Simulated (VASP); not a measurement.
All values below come from SCAN meta-GGA, VASP's PBE PAW potentials (set 64) (plane waves; VASP). For the first row: Settings: 520 eV cut-off, 13×13×13 Γ-centred mesh, Gaussian smearing of 0.050 eV, potentials C.

```csv
system,energy (eV/atom)
C (diamond),-10.0043
C atom,-2.5125
```

Atoms are spin-polarised in a large box without symmetry, with the spin fixed by Hund's rule, and may not be in the lowest state of each functional; no zero-point energy is added.

The cohesive energy of diamond, the energy of the free atom less that of the crystal per atom, is -2.5125 − (-10.0043) = 7.492 eV/atom. Measured: 7.550 eV/atom at 0 K (as given by Daniel Mejia-Rodriguez et al., Physical Review B (2018), arXiv:1807.09216; static lattice: zero-point vibration energy added).

The compound is C in the diamond structure.
